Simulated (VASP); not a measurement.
**Shielding tensors and field gradients of CaO (Lime)**

Aim: NMR shielding tensors and field gradients of CaO (Lime). The cell is of the rock-salt type, one of the forms listed for this formula. The start is a cell from a database of measured crystal structures.

Program: VASP 6.6.1. Level of theory: PBE; plane waves and PAW (Ca_sv, O), in the first sound run; inputs show where later runs differ. Results are calculated unless marked as measured.

## Step 1: The starting structure

The structure is cubic, space group Fm-3m (No. 225). The conventional cell has a = 4.813 Å, b = 4.813 Å, c = 4.813 Å, α = 90.00°, β = 90.00°, γ = 90.00°. Nearest to Ca lie 6 O at 2.41 Å. Nearest to O lie 6 Ca at 2.41 Å. Farther neighbours and most contacts between anions are not listed.

Structure file:

```cif
data_structure
_symmetry_space_group_name_H-M 'Fm-3m'
_symmetry_Int_Tables_number 225
_cell_length_a 4.8130
_cell_length_b 4.8130
_cell_length_c 4.8130
_cell_angle_alpha 90.000
_cell_angle_beta 90.000
_cell_angle_gamma 90.000
_cell_volume 111.49
loop_
_atom_site_label
_atom_site_type_symbol
_atom_site_symmetry_multiplicity
_atom_site_Wyckoff_symbol
_atom_site_fract_x
_atom_site_fract_y
_atom_site_fract_z
_atom_site_occupancy
Ca1 Ca 4 a 0.00000 0.00000 0.00000 1
O1 O 4 b 0.50000 0.00000 0.00000 1
```

## Step 2: Ground state

Linear response needs an insulator, so the gap is checked first.

Contents of INCAR:

```
SYSTEM = CaO
PREC = Accurate
ENCUT = 520
EDIFF = 1E-07
NELM = 100
ISMEAR = 0
SIGMA = 0.01
LREAL = .FALSE.
ALGO = Normal
GGA = PE
NBANDS = 14
LORBIT = 11
LWAVE = .FALSE.
LCHARG = .FALSE.
KPAR = 4
```

Contents of POSCAR:

```
CaO
1.0
    0.0000000000      2.4065000000      2.4065000000
    2.4065000000      0.0000000000      2.4065000000
    2.4065000000      2.4065000000      0.0000000000
Ca O
1 1
Direct
    0.0000000000      0.0000000000      0.0000000000
    0.5000000000      0.5000000000      0.5000000000
```

Contents of KPOINTS:

```
Automatic mesh
0
Gamma
7 7 7
0 0 0
```

Potentials, in the order of the species: Ca_sv and O (PBE family, release 64).

Launch:

```
$ mpirun -np 4 vasp_std
```

The log of the run:

```text
[banner, memory and clock lines left out]
running    4 mpi-ranks, on    1 nodes
 distrk:  each k-point on    1 cores,    4 groups
 distr:  one band on    1 cores,    1 groups

 POSCAR found type information on POSCAR CaO
 POSCAR found :  2 types and       2 ions
 LDA part: xc-table for (Slater+PW92), standard interpolation
 POSCAR, INCAR and KPOINTS ok, starting setup
 FFT: planning ... GRIDC
 FFT: planning ... GRID_SOFT
 FFT: planning ... GRID
 WAVECAR not read
 entering main loop
       N       E                     dE             d eps       ncg     rms          rms(c)
DAV:   1     0.128221648603E+03    0.12822E+03   -0.83571E+03   560   0.117E+03
DAV:   2    -0.880444442294E+01   -0.13703E+03   -0.12841E+03   730   0.305E+02
DAV:   3    -0.143382543672E+02   -0.55338E+01   -0.55019E+01   598   0.642E+01
DAV:   4    -0.145131637504E+02   -0.17491E+00   -0.17472E+00   880   0.943E+00
DAV:   5    -0.145141993992E+02   -0.10356E-02   -0.10356E-02   598   0.847E-01    0.857E+00
DAV:   6    -0.128636819154E+02    0.16505E+01   -0.58563E+00   584   0.236E+01    0.363E+00
DAV:   7    -0.128047780815E+02    0.58904E-01   -0.54498E-01   684   0.734E+00    0.178E+00
DAV:   8    -0.128026106084E+02    0.21675E-02   -0.74302E-02   640   0.295E+00    0.337E-01
DAV:   9    -0.128019326873E+02    0.67792E-03   -0.80036E-03   712   0.658E-01    0.121E-01
DAV:  10    -0.128027030822E+02   -0.77039E-03   -0.11598E-03   592   0.366E-01    0.641E-02
DAV:  11    -0.128026438658E+02    0.59216E-04   -0.13489E-04   786   0.134E-01    0.694E-03
DAV:  12    -0.128026446440E+02   -0.77816E-06   -0.13710E-05   582   0.332E-02    0.577E-03
DAV:  13    -0.128026441074E+02    0.53666E-06   -0.18590E-06   776   0.126E-02    0.634E-04
DAV:  14    -0.128026441427E+02   -0.35367E-07   -0.76872E-08   398   0.305E-03
   1 F= -.12802644E+02 E0= -.12802644E+02  d E =-.652772E-62
```

It took 2.4 s on 4 MPI ranks of Intel Xeon 6975P-C (Granite Rapids), shared host; peak memory 0.58 GiB; 7.9 s of CPU time.

Lines that name or quote the potential files are left out of all logs, and their timing lines are given in words.

OUTCAR, selected parts (step 2):

```text
ion  position               nearest neighbor table
   1  0.000  0.000  0.000-   2 2.41   2 2.41   2 2.41   2 2.41   2 2.41   2 2.41
   2  0.500  0.500  0.500-   1 2.41   1 2.41   1 2.41   1 2.41   1 2.41   1 2.41

  LATTYP: Found a face centered cubic cell.
 ALAT       =     4.8130000000

 Subroutine GETGRP returns: Found 48 space group operations
 (whereof 48 operations were pure point group operations)

The static configuration has the point symmetry O_h .

 Found     20 irreducible k-points:

   k-points           NKPTS =     20   k-points in BZ     NKDIM =     20   number of bands    NBANDS=     14

   dimension x,y,z NGX =    28 NGY =   28 NGZ =   28
   dimension x,y,z NGXF=    56 NGYF=   56 NGZF=   56

   ENCUT  =  520.0 eV  38.22 Ry    6.18 a.u.   6.33  6.33  6.33*2*pi/ulx,y,z

   NELECT =      16.0000    total number of electrons

 k-points in reciprocal lattice and weights: Automatic mesh
   0.00000000  0.00000000  0.00000000       0.003
   0.14285714  0.00000000  0.00000000       0.023
   0.28571429  0.00000000  0.00000000       0.023
   0.42857143  0.00000000  0.00000000       0.023
   0.14285714  0.14285714  0.00000000       0.017
   0.28571429  0.14285714  0.00000000       0.070
   0.42857143  0.14285714  0.00000000       0.070
  -0.42857143  0.14285714  0.00000000       0.070
  -0.28571429  0.14285714  0.00000000       0.070
[...]
-0.42857143  0.42857143  0.14285714       0.070
  -0.28571429  0.42857143  0.14285714       0.070

 average (electrostatic) potential at core
       1 -44.0284       2 -70.2291

 E-fermi :   2.4417

 k-point     1 :       0.0000    0.0000    0.0000
  band No.  band energies     occupation
    ...
      4     -16.0940      2.00000
      5     -13.1982      2.00000
      6       2.3263      2.00000
      7       2.3263      2.00000
      8       2.3263      2.00000
      9       7.0060      0.00000
     10       8.5411      0.00000
     11       8.5411      0.00000
     12       8.5411      0.00000
     13      10.0395      0.00000
    ...

 k-point     2 :       0.1429    0.0000    0.0000
  band No.  band energies     occupation
    ...
      4     -16.1041      2.00000
      5     -12.9229      2.00000
      6       1.6585      2.00000
      7       2.0604      2.00000
      8       2.0604      2.00000
      9       7.8656      0.00000
     10       8.5031      0.00000
     11       8.8811      0.00000
     12       8.8811      0.00000
     13      10.5078      0.00000
    ...

 k-point     3 :       0.2857    0.0000    0.0000
  band No.  band energies     occupation
    ...
      4     -16.1268      2.00000
      5     -12.4136      2.00000
      6       0.5301      2.00000
      7       1.5417      2.00000
      8       1.5417      2.00000
      9       8.6730      0.00000
     10       9.5475      0.00000
     11       9.7303      0.00000
     12       9.7303      0.00000
     13      11.5684      0.00000
    ...

  Total        0.3109794      0.3109794      0.3109794      0.0000000      0.0000000     -0.0000000
  in kB       17.8753544     17.8753544     17.8753544      0.0000000      0.0000000     -0.0000000
  external PRESSURE =      17.8753544 kB  Pullay stress =       0.0000000 kB

  energy-cutoff  :      520.00
  volume of cell :       27.87
      direct lattice vectors                 reciprocal lattice vectors
     0.000000000  2.406500000  2.406500000    -0.207770621  0.207770621  0.207770621
     2.406500000  0.000000000  2.406500000     0.207770621 -0.207770621  0.207770621
     2.406500000  2.406500000  0.000000000     0.207770621  0.207770621 -0.207770621

 POSITION                                       TOTAL-FORCE (eV/Angst)
 -----------------------------------------------------------------------------------
      0.00000      0.00000      0.00000         0.000000      0.000000      0.000000
      2.40650      2.40650      2.40650        -0.000000      0.000000     -0.000000
 -----------------------------------------------------------------------------------
    total drift:                                0.000000      0.000000      0.000000

  FREE ENERGIE OF THE ION-ELECTRON SYSTEM (eV)
  ---------------------------------------------------
  free  energy   TOTEN  =       -12.8026441427 eV

  energy  without entropy=      -12.8026441427  energy(sigma->0) =      -12.80264414

 total charge
# of ion       s       p       d       tot
------------------------------------------
    1        2.041   5.881   0.299   8.220
    2        1.550   3.451   0.000   5.001
--------------------------------------------------
tot          3.590   9.332   0.299  13.221

[... 3 further parts left out ...]
```

The gap is read on the k-mesh alone, so it is an upper bound where the band edges lie off the mesh.

This step gave:

| Item | Value |
| --- | --- |
| free energy (TOTEN) | -12.80 eV |
| Fermi energy | 2.442 eV |
| pressure | 1.788 GPa |
| gap on the k-mesh | 3.729 eV |
| least direct gap on the k-mesh | 4.105 eV |

The cell has a gap of 3.73 eV on this mesh.

(Continued in part 2 of 3.)

[Lines on the potential files, build, host, timing and source positions are cut from VASP's logs without a mark.]

[Logs are printed without paths, hosts, clocks, repeated set-up lines and the standing remarks that a program may print on its own settings, such as how far it seeks lower states.]

[Hosts, paths, dates, database ids (printed as entryN), source tags and the programs' standing remarks are cut or masked in the printed files.]
